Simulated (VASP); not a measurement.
## A slab model of the (1 0 1) face of SrLi2SnS4

How does the (1 0 1) face of SrLi2SnS4 behave as a surface? The start is a cell from a database of measured crystal structures.

Method: PBE with D3(BJ); plane waves and PAW (Sn, Sr_sv, S, Li), in the first sound run; inputs show where later runs differ, in VASP 6.6.1.

Most raw output is cut from this account.

### Step 1. The starting structure

The structure is tetragonal, space group I-42m (No. 121). Conventional cell: a = 6.659 Å, b = 6.659 Å, c = 7.918 Å, α = 90.00°, β = 90.00°, γ = 90.00°. Nearest to Sn lie 4 S at 2.37 Å. Nearest to Sr lie 8 S at 3.08 to 3.25 Å. S has 1 Sn at 2.37 Å and 2 Li at 2.47 Å and 2 Sr at 3.08 to 3.25 Å nearest. Nearest to Li lie 4 S at 2.47 Å. Farther neighbours and most contacts between anions are not listed.

### Step 2. The bulk reference

The surface energy counts from the bulk crystal, run with the slab's cutoff and functional on a dense mesh.

Input file INCAR:

```
SYSTEM = SrLi2SnS4
PREC = Normal
ENCUT = 300
EDIFF = 1E-05
NELM = 120
ISMEAR = 0
SIGMA = 0.05
LREAL = Auto
ALGO = Fast
GGA = PE
IVDW = 12
NBANDS = 28
LORBIT = 11
LWAVE = .FALSE.
LCHARG = .FALSE.
KPAR = 4
LASPH = .TRUE.
```

Input file POSCAR:

```
SrLi2SnS4
1.0
   -3.3295000000      3.3295000000      3.9590000000
    3.3295000000     -3.3295000000      3.9590000000
    3.3295000000      3.3295000000     -3.9590000000
Sn Sr S Li
1 1 4 2
Direct
    0.0000000000      0.0000000000      0.0000000000
    0.5000000000      0.5000000000      0.0000000000
    0.3779400000      0.9647400000      0.0000000000
    0.6220600000      0.6220600000      0.5868000000
    0.9647400000      0.3779400000      0.0000000000
    0.0352600000      0.0352600000      0.4132000000
    0.7500000000      0.2500000000      0.5000000000
    0.2500000000      0.7500000000      0.5000000000
```

Input file KPOINTS:

```
Automatic mesh
0
Gamma
7 7 7
0 0 0
```

PAW data sets: Sn, Sr_sv, S and Li (PBE family, release 64).

The run is started by

```bash
mpirun -np 4 vasp_std
```

The job ended after 16 s (4 MPI ranks of Intel Xeon 6975P-C (Granite Rapids), shared host; peak memory 0.78 GiB).

The gap is read on the k-mesh alone, so it is an upper bound where the band edges lie off the mesh. The data set Sn keeps the semicore shell frozen, which is cheaper and a little less accurate.

Numbers from this step:

```yaml
electronic_cycles: 16
electrons: 40
free_energy_toten: -37.86 eV
fermi_energy: 2.656 eV
labelled_metallic_from_the_levels_on_this_mesh: no
gap_on_the_k_mesh: 2.748 eV
least_direct_gap_on_the_k_mesh: 2.801 eV
```

Force by atom:

| atom | x (eV/Å) | y (eV/Å) | z (eV/Å) | size |
| --- | --- | --- | --- | --- |
| Sn1 | 0.000 | 0.000 | 0.000 | 0.000 |
| Sr2 | 0.000 | 0.000 | 0.000 | 0.000 |
| S3 | -0.294 | 0.294 | 0.294 | 0.510 |
| S4 | -0.294 | -0.294 | -0.294 | 0.510 |
| S5 | 0.294 | -0.294 | 0.294 | 0.510 |
| S6 | 0.294 | 0.294 | -0.294 | 0.510 |
| Li7 | 0.000 | 0.000 | 0.000 | 0.000 |
| Li8 | 0.000 | 0.000 | 0.000 | 0.000 |

The bulk cell was not relaxed and keeps forces of up to 0.51 eV/Å. A relaxed slab gains this strain too, so surface energies counted from it come out too low.

Energy at zero smearing: -37.85879 eV.

### Step 3. Surface relaxation

This step: PBE with D3(BJ); plane waves and PAW (Li, S, Sr_sv, Sn) (VASP 6.6.1).

System of this step: SrLi2SnS4. The cell holds 24 atoms: 6 Li, 12 S, 3 Sr and 3 Sn. Cell: a = 6.152 Å, b = 6.152 Å, c = 29.195 Å, α = 90.0°, β = 90.0°, γ = 65.5°. It derives from SrLi2SnS4. The (1 0 1) slab of SrLi2SnS4, cut from the database cell. Vacuum lies along c.

The free atoms relax, while those held by selective dynamics keep their cut positions.

INCAR: that of step 2 with these lines changed.

```diff
@@ -11,3 +11,3 @@
 IVDW = 12
-NBANDS = 28
+NBANDS = 84
 LORBIT = 11
@@ -15,3 +15,12 @@
 LCHARG = .FALSE.
-KPAR = 4
+NCORE = 4
 LASPH = .TRUE.
+IBRION = 2
+NSW = 40
+ISIF = 2
+EDIFFG = -0.03
+POTIM = 0.4
+MAXMIX = 40
+IDIPOL = 3
+LDIPOL = .TRUE.
+DIPOL = 0.5 0.5 0.508
```

Input file POSCAR:

```
SrLi2SnS4
1.0
    6.1518144884      0.0000000000      0.0000000000
    2.5478143123      5.5994163741      0.0000000000
    0.0000000000      0.0000000000     29.1946039690
Li S Sr Sn
6 12 3 3
Selective dynamics
Direct
    0.3535676400      0.3535676400      0.2568967900  F F F
    0.0607029300      0.0607029300      0.3441788400  F F F
    0.7678382100      0.7678382100      0.4314608900  F F F
    0.4749735000      0.4749735000      0.5187429500  T T T
    0.1821087800      0.1821087800      0.6060250000  T T T
    0.8892440700      0.8892440700      0.6933070500  T T T
    0.1918294200      0.7786294200      0.2792305200  F F F
    0.6356411500      0.2224411500      0.3218451100  F F F
    0.0217233900      0.4349233900      0.3816647400  F F F
    0.3936177500      0.8068177500      0.3939750000  F F F
    0.6060999900      0.1928999900      0.4537946300  F F F
    0.0499117200      0.6367117200      0.4964092200  F F F
    0.4359939600      0.8491939600      0.5562288400  T T T
    0.8078883200      0.2210883200      0.5685391100  T T T
    0.0203705600      0.6071705600      0.6283587300  T T T
    0.4641822900      0.0509822900      0.6709733200  T T T
    0.8502645300      0.2634645300      0.7307929500  T T T
    0.2221588900      0.6353588900      0.7431032100  T T T
    0.7071352800      0.7071352800      0.3005378200  F F F
    0.1214058500      0.1214058500      0.4751019200  F F F
    0.5356764200      0.5356764200      0.6496660300  T T T
    0.4142705700      0.4142705700      0.3878198700  F F F
    0.8285411400      0.8285411400      0.5623839700  T T T
    0.2428117100      0.2428117100      0.7369480800  T T T
```

Input file KPOINTS:

```
Automatic mesh
0
Gamma
3 3 1
0 0 0
```

PAW data sets: Li, S, Sr_sv and Sn (PBE family, release 64).

The run is started by

```bash
mpirun -np 4 vasp_std
```

Wall time 15 min (4 MPI ranks); peak memory 0.89 GiB.

The steps of the relaxation (22 of 40):

| step | energy less that of the first step (eV) | largest force (eV/Å) |
| --- | --- | --- |
| 1 | 0.0000 | 1.4159 |
| 3 | -0.1488 | 1.0078 |
| 5 | -0.2671 | 0.8979 |
| 7 | -0.3420 | 0.8953 |
| 8 | -0.3958 | 0.4743 |
| 10 | -0.4352 | 0.2561 |
| 12 | -0.4545 | 0.1528 |
| 14 | -0.4625 | 0.1256 |
| 16 | -0.4678 | 0.1148 |
| 18 | -0.4710 | 0.0994 |
| 20 | -0.4738 | 0.0850 |
| 21 | -0.4765 | 0.0931 |
| 23 | -0.4780 | 0.1036 |
| 25 | -0.4788 | 0.0711 |
| 27 | -0.4795 | 0.0715 |
| 29 | -0.4800 | 0.0597 |
| 31 | -0.4804 | 0.0447 |
| 33 | -0.4806 | 0.0548 |
| 34 | -0.4808 | 0.0462 |
| 36 | -0.4815 | 0.0314 |
| 38 | -0.4816 | 0.0616 |
| 40 | -0.4822 | 0.0584 |

The atoms that moved most (Å):

| atom | dx | dy | dz | length |
| --- | --- | --- | --- | --- |
| Sn24 | -0.221 | 0.331 | -0.467 | 0.614 |
| Li6 | 0.022 | -0.006 | 0.173 | 0.175 |
| S18 | 0.142 | -0.015 | -0.039 | 0.148 |
| S17 | -0.125 | 0.020 | 0.056 | 0.138 |
| S16 | 0.030 | -0.066 | -0.052 | 0.089 |
| S13 | -0.049 | -0.005 | -0.023 | 0.054 |
| Li5 | 0.019 | -0.010 | -0.049 | 0.053 |
| S15 | 0.012 | -0.004 | 0.049 | 0.050 |

The relaxed structure:

```cif
data_structure
_symmetry_space_group_name_H-M 'P 1'
_symmetry_Int_Tables_number 1
_cell_length_a 6.1518
_cell_length_b 6.1518
_cell_length_c 29.1946
_cell_angle_alpha 90.000
_cell_angle_beta 90.000
_cell_angle_gamma 65.534
_cell_volume 1005.65
loop_
_atom_site_label
_atom_site_type_symbol
_atom_site_fract_x
_atom_site_fract_y
_atom_site_fract_z
_atom_site_occupancy
Li1 Li 0.35357 0.35357 0.25690 1
Li2 Li 0.06070 0.06070 0.34418 1
Li3 Li 0.76784 0.76784 0.43146 1
Li4 Li 0.47411 0.47555 0.51821 1
Li5 Li 0.18587 0.18032 0.60434 1
Li6 Li 0.89326 0.88811 0.69924 1
S7 S 0.19183 0.77863 0.27923 1
S8 S 0.63564 0.22244 0.32185 1
S9 S 0.02172 0.43492 0.38166 1
S10 S 0.39362 0.80682 0.39397 1
S11 S 0.60610 0.19290 0.45379 1
S12 S 0.04991 0.63671 0.49641 1
S13 S 0.42840 0.84830 0.55546 1
S14 S 0.80665 0.22804 0.56823 1
S15 S 0.02259 0.60642 0.63003 1
S16 S 0.47400 0.03918 0.66921 1
S17 S 0.82841 0.26709 0.73270 1
S18 S 0.24644 0.63263 0.74177 1
Sr19 Sr 0.70714 0.70714 0.30054 1
Sr20 Sr 0.12141 0.12141 0.47510 1
Sr21 Sr 0.54154 0.53210 0.65094 1
Sn22 Sn 0.41427 0.41427 0.38782 1
Sn23 Sn 0.82361 0.83163 0.56297 1
Sn24 Sn 0.18236 0.30185 0.72094 1
```

The run used up its steps with a largest force of 0.06 eV/Å at its last finished step, so it is continued.

### Step 4. Going on with the relaxation

The relaxation goes on from where it stopped.

INCAR: that of step 3 with these lines changed.

```diff
@@ -17,3 +17,3 @@
 LASPH = .TRUE.
-IBRION = 2
+IBRION = 1
 NSW = 40
@@ -21,3 +21,3 @@
 EDIFFG = -0.03
-POTIM = 0.4
+POTIM = 0.3
 MAXMIX = 40
```

Input file POSCAR:

```
SrLi2SnS4
1.0
    6.1518144884      0.0000000000      0.0000000000
    2.5478143123      5.5994163741      0.0000000000
    0.0000000000      0.0000000000     29.1946039690
Li S Sr Sn
6 12 3 3
Selective dynamics
Direct
    0.3535676400      0.3535676400      0.2568967900  F F F
    0.0607029300      0.0607029300      0.3441788400  F F F
    0.7678382100      0.7678382100      0.4314608900  F F F
    0.4741117697      0.4755526943      0.5182095991  T T T
    0.1858749927      0.1803174582      0.6043422314  T T T
    0.8932549195      0.8881086963      0.6992434434  T T T
    0.1918294200      0.7786294200      0.2792305200  F F F
    0.6356411500      0.2224411500      0.3218451100  F F F
    0.0217233900      0.4349233900      0.3816647400  F F F
    0.3936177500      0.8068177500      0.3939750000  F F F
    0.6060999900      0.1928999900      0.4537946300  F F F
    0.0499117200      0.6367117200      0.4964092200  F F F
    0.4283999643      0.8483027213      0.5554573357  T T T
    0.8066542922      0.2280438030      0.5682313041  T T T
    0.0225893319      0.6064184389      0.6300277732  T T T
    0.4739993326      0.0391755519      0.6692090668  T T T
    0.8284116594      0.2670944766      0.7326956283  T T T
    0.2464424257      0.6326324191      0.7417729072  T T T
    0.7071352800      0.7071352800      0.3005378200  F F F
    0.1214058500      0.1214058500      0.4751019200  F F F
    0.5415392497      0.5320998943      0.6509419955  T T T
    0.4142705700      0.4142705700      0.3878198700  F F F
    0.8236063610      0.8316265461      0.5629701818  T T T
    0.1823629692      0.3018528061      0.7209392838  T T T
```

KPOINTS is that of step 3.

The run is started by

```bash
mpirun -np 4 vasp_std
```

The job ended after 56 s (4 MPI ranks; peak memory 0.77 GiB).

Hardly anything moved in the relaxation; the energy changed by under 0.2 meV an atom.

A gap read on the k-mesh alone can miss the band edges.

Numbers from this step:

```yaml
electronic_cycles: 29
electrons: 120
free_energy_toten: -108.9218 eV
fermi_energy: -0.5623 eV
dipole_moment: 0, 0, 0.4354 e·Å
gap_on_the_k_mesh: 1.784 eV
least_direct_gap_on_the_k_mesh: 1.869 eV
```

The run ended after 2 ionic steps, 0.000 eV below its first step, once the forces on the free atoms met EDIFFG = -0.03.

Only the dipole across the slab is computed (IDIPOL = 3); zeros along the plane are no results.

VASP counts the dipole in electrons times Å, so a positive number points the physical dipole along −c.

(Continued in part 2 of 2.)

[Lines on the potential files, build, host, timing and source positions are cut from VASP's logs without a mark.]

[Logs are printed without paths, hosts, clocks, repeated set-up lines and the standing remarks that a program may print on its own settings, such as how far it seeks lower states.]

[Hosts, paths, dates, database ids (printed as entryN), source tags and the programs' standing remarks are cut or masked in the printed files.]

[In band tables of VASP the shares of atoms and orbitals are scaled to a sum of 1 inside the atoms' spheres.]

[Runs that stopped without an error message from VASP are left out.]
